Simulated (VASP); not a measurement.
# Sound and unsound inputs on LaSiPt, part 3 of 3

Which changes to a sound input spoil a run on LaSiPt, which are harmless, and which give a warning? All runs use PBEsol. The start is a computed cell from the Materials Project.

VASP 6.6.1; PBEsol; plane waves and PAW (La, Si, Pt).

Still holding for the runs below: The k-mesh is coarse for a metal.

So far. Step 2 (Reference run): The pressure is -3.23 GPa and the largest force 0.040 eV/Å, so the cell is not at a minimum at these settings.

### 8. A single point (PBEsol), changed input, try 2

A single point gives energy, forces and stress at these settings. Some settings are moved from the usual, to see what they do.

Contents of INCAR:

```
SYSTEM = LaSiPt
PREC = Accurate
ENCUT = 400
EDIFF = 1E-06
NELM = 100
ISMEAR = -1
SIGMA = 0.05
LREAL = Auto
ALGO = VeryFast
GGA = PS
NBANDS = 31
LASPH = .TRUE.
LORBIT = 11
LWAVE = .FALSE.
LCHARG = .FALSE.
KPAR = 4
ISIF = 2
```

Contents of POSCAR:

```
LaSiPt
1.0
    0.0000000000     -4.2697249800      0.0000000000
   -4.2697249800      0.0000000000      0.0000000000
    2.1348624900     -2.1348624900     -7.3056382500
La Si Pt
2 2 2
Direct
    0.3299641300      0.6700358700      0.3400717400
    0.0799641300      0.4200358700      0.8400717400
    0.7496257600      0.2503742400      0.5007484800
    0.4996257600      0.0003742400      0.0007484800
    0.9174091100      0.0825908900      0.1651817800
    0.6674091100      0.8325908900      0.6651817800
```

Contents of KPOINTS:

```
Automatic mesh
0
Gamma
6 6 6
0 0 0
```

Potentials, in the order of the species: La, Si and Pt (PBE family, release 64).

Command:

```sh
> mpirun -np 4 vasp_std
```

The program printed:

```text
[banner, memory and clock lines left out]
running    4 mpi-ranks, on    1 nodes
[...]
[... a notice as in an earlier step ...]

 [... a notice as in an earlier step ...]

 LDA part: xc-table for (Slater+PW92), standard interpolation
 POSCAR, INCAR and KPOINTS ok, starting setup
[...]
entering main loop
       N       E                     dE             d eps       ncg     rms          rms(c)
RMM:   1     0.430876834403E+03    0.43088E+03   -0.14034E+04   930   0.173E+03
RMM:   2     0.168412290974E+03   -0.26246E+03   -0.25825E+03   930   0.282E+02
RMM:   3     0.113854938744E+03   -0.54557E+02   -0.49311E+02   930   0.212E+02
RMM:   4     0.745417891733E+02   -0.39313E+02   -0.27543E+02   930   0.231E+02
[...]
RMM:  98     0.817970461645E+02    0.85417E+00    0.32748E+00  3720   0.627E+00    0.131E+01
RMM:  99     0.830249172529E+02    0.12279E+01    0.30111E-01  3720   0.788E+00    0.121E+01
RMM: 100     0.837518369136E+02    0.72692E+00   -0.43460E+00  3720   0.754E+00
 [... a notice as in an earlier step ...]

   1 F= 0.83751837E+02 E0= 0.83770532E+02  d E =-.373906E-01
```

Run time: 5.9 min. Hardware: 4 MPI ranks of AMD EPYC 7R43, shared host; peak memory 0.83 GiB.

Parts of OUTCAR (step 8):

```text
 k-point     1 :       0.0000    0.0000    0.0000
  band No.  band energies     occupation
    ...
     20       2.0518      2.00000
     21       7.2292      2.00000
     22      24.2455      1.85229
     23      24.2744      1.75117
     24      24.3528      1.18970
     25      24.6221      0.01334
     26      25.1139      0.00000
     27      25.2350      0.00000
     28      25.9994      0.00000
     29      26.9998      0.00000
    ...

  Total       25.5152892     25.5152892     17.5721653      0.0000000      0.0000000      0.0000000
  in kB      306.9397313    306.9397313    211.3868146      0.0000000      0.0000000      0.0000000
  external PRESSURE =     275.0887591 kB  Pullay stress =       0.0000000 kB

 POSITION                                       TOTAL-FORCE (eV/Angst)
 -----------------------------------------------------------------------------------
     -2.13486     -2.13486     -2.48444         0.000000     -0.000000     -0.244764
      0.00000     -2.13486     -6.13726         0.000000     -0.000000     -0.244764
      0.00000     -4.26972     -3.65829        -0.000000      0.000000      0.021466
      0.00000     -2.13486     -0.00547        -0.000000      0.000000      0.021466
      0.00000     -4.26972     -1.20676        -0.000000      0.000000      0.223298
     -2.13486     -4.26972     -4.85958        -0.000000      0.000000      0.223298
 -----------------------------------------------------------------------------------
    total drift:                               -0.000014      0.000015     -0.755522

  FREE ENERGIE OF THE ION-ELECTRON SYSTEM (eV)
  ---------------------------------------------------
  free  energy   TOTEN  =        83.7518369136 eV

  energy  without entropy=       83.7892275303  energy(sigma->0) =       83.77053222

[... 9 parts as in an earlier step ...]

[... 10 further parts left out ...]
[key lines of the parts left out:]
E-fermi :  24.3720
```

EDIFF was not reached within NELM cycles, so the run counts as unconverged.

At the end rms(c) stands at 1e+00, with no steady fall over the second half of the cycles shown.

Settings moved from the usual: LREAL = Auto and ALGO = VeryFast.

### 9. Full relaxation (PBEsol)

Properties are meant for the cell that this level of theory prefers, so cell and atoms are relaxed first (ISIF = 3) until forces and stress are small; EDIFFG sets the threshold.

Edit INCAR of step 8 so:

```diff
@@ -7,4 +7,4 @@
 SIGMA = 0.05
-LREAL = Auto
-ALGO = VeryFast
+LREAL = .FALSE.
+ALGO = Normal
 GGA = PS
@@ -16,2 +16,5 @@
 KPAR = 4
-ISIF = 2
+IBRION = 2
+NSW = 60
+ISIF = 3
+EDIFFG = -0.01
```

POSCAR is that of step 8.

KPOINTS is that of step 8.

Command:

```sh
> mpirun -np 4 vasp_std
```

The program printed:

```text
[... set-up lines as in an earlier step ...]
 entering main loop
       N       E                     dE             d eps       ncg     rms          rms(c)
[... 16 cycles as in an earlier step ...]
   1 F= -.43032088E+02 E0= -.43017290E+02  d E =-.430321E+02
 curvature:   0.00 expect dE= 0.000E+00 dE for cont linesearch  0.000E+00
 trial: gam= 0.00000 g(F)=  0.233E-03 g(S)=  0.175E+00 ort = 0.000E+00 (trialstep = 0.100E+01)
 search vector abs. value=  0.175E+00
 bond charge predicted
       N       E                     dE             d eps       ncg     rms          rms(c)
DAV:   1    -0.446449508271E+02   -0.16129E+01   -0.38395E+01  2345   0.459E+01    0.834E+00
DAV:   2    -0.432314136456E+02    0.14135E+01   -0.81929E+00  2958   0.234E+01    0.252E+00
DAV:   3    -0.430406152369E+02    0.19080E+00   -0.76420E-01  2968   0.881E+00    0.116E+00
DAV:   4    -0.430040530146E+02    0.36562E-01   -0.41546E-01  3248   0.468E+00    0.435E-01
DAV:   5    -0.429995604297E+02    0.44926E-02   -0.62845E-02  3528   0.192E+00    0.272E-01
DAV:   6    -0.430007137966E+02   -0.11534E-02   -0.64712E-03  3200   0.483E-01    0.123E-01
DAV:   7    -0.430012531873E+02   -0.53939E-03   -0.20467E-03  3720   0.235E-01    0.975E-02
DAV:   8    -0.430016022377E+02   -0.34905E-03   -0.11280E-03  3544   0.173E-01    0.322E-02
DAV:   9    -0.430016304508E+02   -0.28213E-04   -0.41788E-04  3688   0.134E-01    0.238E-02
DAV:  10    -0.430016325086E+02   -0.20578E-05   -0.12604E-04  3624   0.800E-02    0.961E-03
DAV:  11    -0.430016400466E+02   -0.75380E-05   -0.56667E-05  3590   0.360E-02    0.444E-03
DAV:  12    -0.430016400177E+02    0.28969E-07   -0.25293E-06  2216   0.104E-02
   2 F= -.43001640E+02 E0= -.42987446E+02  d E =0.304476E-01
[...]
3 F= -.43070816E+02 E0= -.43056265E+02  d E =-.387286E-01
[...]
4 F= -.43070814E+02 E0= -.43056269E+02  d E =-.387265E-01
[...]
5 F= -.43071012E+02 E0= -.43056606E+02  d E =-.198229E-03
[...]
6 F= -.43071042E+02 E0= -.43056711E+02  d E =-.227903E-03
[...]
7 F= -.43071104E+02 E0= -.43056845E+02  d E =-.621751E-04
[...]
8 F= -.43071104E+02 E0= -.43056845E+02  d E =-.615159E-04
 curvature:  -0.60 expect dE=-0.424E-04 dE for cont linesearch -0.480E-10
 trial: gam= 0.56567 g(F)=  0.141E-04 g(S)=  0.563E-04 ort = 0.109E-06 (trialstep = 0.988E+00)
 search vector abs. value=  0.119E-03
 bond charge predicted
       N       E                     dE             d eps       ncg     rms          rms(c)
DAV:   1    -0.430712542466E+02   -0.15059E-03   -0.96473E-03  2832   0.687E-01    0.764E-02
DAV:   2    -0.430711470830E+02    0.10716E-03   -0.10903E-03  2744   0.255E-01    0.257E-02
DAV:   3    -0.430711362456E+02    0.10837E-04   -0.91453E-05  3432   0.943E-02    0.122E-02
DAV:   4    -0.430711335657E+02    0.26799E-05   -0.22700E-05  3280   0.341E-02    0.342E-03
DAV:   5    -0.430711338720E+02   -0.30637E-06   -0.14570E-06  1632   0.113E-02
   9 F= -.43071134E+02 E0= -.43056934E+02  d E =-.303247E-04
 trial-energy change:   -0.000030  1 .order   -0.000028   -0.000070    0.000013
 step:   0.8348(harm=  0.8348)  dis= 0.00094  next Energy=   -43.071133 (dE=-0.294E-04)
 reached required accuracy - stopping structural energy minimisation
```

Wall time 2.9 min (4 MPI ranks); peak memory 0.98 GiB.

Parts of OUTCAR (step 9):

```text
   NELECT =      50.0000    total number of electrons

 E-fermi :   8.9893

 k-point     1 :       0.0000    0.0000    0.0000
  band No.  band energies     occupation
    ...
     19       5.4407      2.00000
     20       5.6504      2.00000
     21       6.0576      2.00000
     22       8.5521      1.99968
     23       8.5521      1.99968
     24       9.1626      0.06055
     25       9.3470      0.00156
     26       9.3470      0.00156
     27       9.5552      0.00002
     28       9.6703      0.00000
    ...

  Total        0.0044346      0.0044346      0.0150301      0.0000000      0.0000000      0.0000000
  in kB        0.0549011      0.0549011      0.1860734      0.0000000      0.0000000      0.0000000
  external PRESSURE =       0.0986252 kB  Pullay stress =       0.0000000 kB

 POSITION                                       TOTAL-FORCE (eV/Angst)
 -----------------------------------------------------------------------------------
     -2.11389     -2.11389     -2.46742        -0.000000     -0.000000     -0.002894
      0.00000     -2.11389     -6.08763         0.000000      0.000000     -0.002894
      0.00000     -4.22778     -3.62255         0.000000     -0.000000     -0.005122
      0.00000     -2.11389     -0.00234         0.000000     -0.000000     -0.005122
      0.00000     -4.22778     -1.19391         0.000000      0.000000      0.008016
     -2.11389     -4.22778     -4.81411        -0.000000     -0.000000      0.008016
 -----------------------------------------------------------------------------------
    total drift:                               -0.000010      0.000010      0.000313

  FREE ENERGIE OF THE ION-ELECTRON SYSTEM (eV)
  ---------------------------------------------------
  free  energy   TOTEN  =       -43.0711338720 eV

  energy  without entropy=      -43.0427349425  energy(sigma->0) =      -43.05693441

[... 9 parts as in an earlier step ...]

[... 9 further parts left out ...]
```

CONTCAR:

```
LaSiPt
   1.00000000000000
     0.0000000000000000   -4.2277796465580755    0.0000000000000000
    -4.2277796465580755    0.0000000000000000    0.0000000000000000
     2.1138898232790377   -2.1138898232790377   -7.2404165363369239
  La              Si              Pt
     2     2     2
Direct
     0.3296078878649088    0.6703921121350913    0.3407842242701825
     0.0796078878649088    0.4203921121350912    0.8407842242701824
     0.7498384658605325    0.2501615341394676    0.5003230682789351
     0.4998384658605324    0.0001615341394675    0.0003230682789351
     0.9175526462745612    0.0824473537254388    0.1648947074508776
     0.6675526462745612    0.8324473537254388    0.6648947074508775
```

The run keeps the 8 symmetry operations of its start, so it cannot find a distortion of lower symmetry.

The steps of the relaxation:

```
step  energy less that of the first step (eV)  largest force (eV/Å)  pressure (GPa)  volume (Å³)
   1                                   0.0000                0.0400           -3.23       133.19
   2                                   0.0304                0.0302            4.84       124.73
   3                                  -0.0387                0.0315           -0.03       129.48
   4                                  -0.0387                0.0314            0.03       129.41
   5                                  -0.0389                0.0212            0.05       129.39
   6                                  -0.0390                0.0234            0.05       129.38
   7                                  -0.0390                0.0100           -0.06       129.49
   8                                  -0.0390                0.0090           -0.06       129.49
   9                                  -0.0390                0.0080            0.01       129.42
```

```
conventional cell, symmetrised  before   after  change
                         a (Å)   4.270   4.228  -1.0 %
                         b (Å)   4.270   4.228  -1.0 %
                         c (Å)  14.611  14.481  -0.9 %
              volume (Å³/atom)   22.20   21.57  -2.8 %
```

The relaxed structure:

```
La Si Pt
1.0
     0.00000   -4.22778    0.00000
    -4.22778    0.00000    0.00000
     2.11389   -2.11389   -7.24042
La Si Pt
2 2 2
Direct
  0.32961 0.67039 0.34078
  0.07961 0.42039 0.84078
  0.74984 0.25016 0.50032
  0.49984 0.00016 0.00032
  0.91755 0.08245 0.16489
  0.66755 0.83245 0.66489
```

Numbers from this step:

- free energy (TOTEN): -43.07 eV
- energy at zero smearing: -43.06 eV
- Fermi energy: 8.989 eV
- pressure: 0.009863 GPa
- SCF cycles over all ionic steps: 67

It ends with a largest force of 0.008 eV/Å and a pressure of 0.01 GPa.

### 10. Side by side

| changed | job | ended | energy (meV/atom) | pressure (GPa) | volume (%) |
| --- | --- | --- | --- | --- | --- |
| LREAL = On, KSPACING = 0.25 | single point | converged, with a warning or advice | +101.00 | -0.18 | - |
| IMIX = 1, AMIX = 2.0, BMIX = 0.0001 | single point | crashed | - | - | - |
| ALGO = Damped, TIME = 0.1, KSPACING = 0.4 | single point | not converged | - | - | - |
| PREC = Medium, k = 3×3×3 | relaxation | converged | - | - | -0.1 |
| POTIM = 3.0, IBRION = 3 | relaxation | crashed | - | - | - |
| LREAL = Auto, ALGO = VeryFast | single point | not converged | - | - | - |

### 11. Results

- LREAL = On, KSPACING = 0.25 (single point): converged, with a warning or advice, +101.00 meV/atom
- IMIX = 1, AMIX = 2.0, BMIX = 0.0001 (single point): crashed
- ALGO = Damped, TIME = 0.1, KSPACING = 0.4 (single point): not converged
- PREC = Medium, k = 3×3×3 (relaxation): converged, volume -0.1 %
- POTIM = 3.0, IBRION = 3 (relaxation): crashed
- LREAL = Auto, ALGO = VeryFast (single point): not converged

What this shows: Changes that show themselves, by a stop, a warning or no convergence: LREAL = On, KSPACING = 0.25; IMIX = 1, AMIX = 2.0, BMIX = 0.0001; ALGO = Damped, TIME = 0.1, KSPACING = 0.4; POTIM = 3.0, IBRION = 3; LREAL = Auto, ALGO = VeryFast (where several settings stand together, the step names the one at fault, if it is known). Differences of single points are from the reference run, and of volumes from the sound relaxation. The k-sampling is coarse for a metal, so the Fermi level, pressures and the shape of the cell carry errors.

[Lines on the potential files, build, host, timing and source positions are cut from VASP's logs without a mark.]

[Logs are printed without paths, hosts, clocks, repeated set-up lines and the standing remarks that a program may print on its own settings, such as how far it seeks lower states.]

[Hosts, paths, dates, database ids (printed as entryN), source tags and the programs' standing remarks are cut or masked in the printed files.]

[A measured line is paired with the nearest computed mode of its activity, which favours agreement.]

[In band tables of VASP the shares of atoms and orbitals are scaled to a sum of 1 inside the atoms' spheres.]
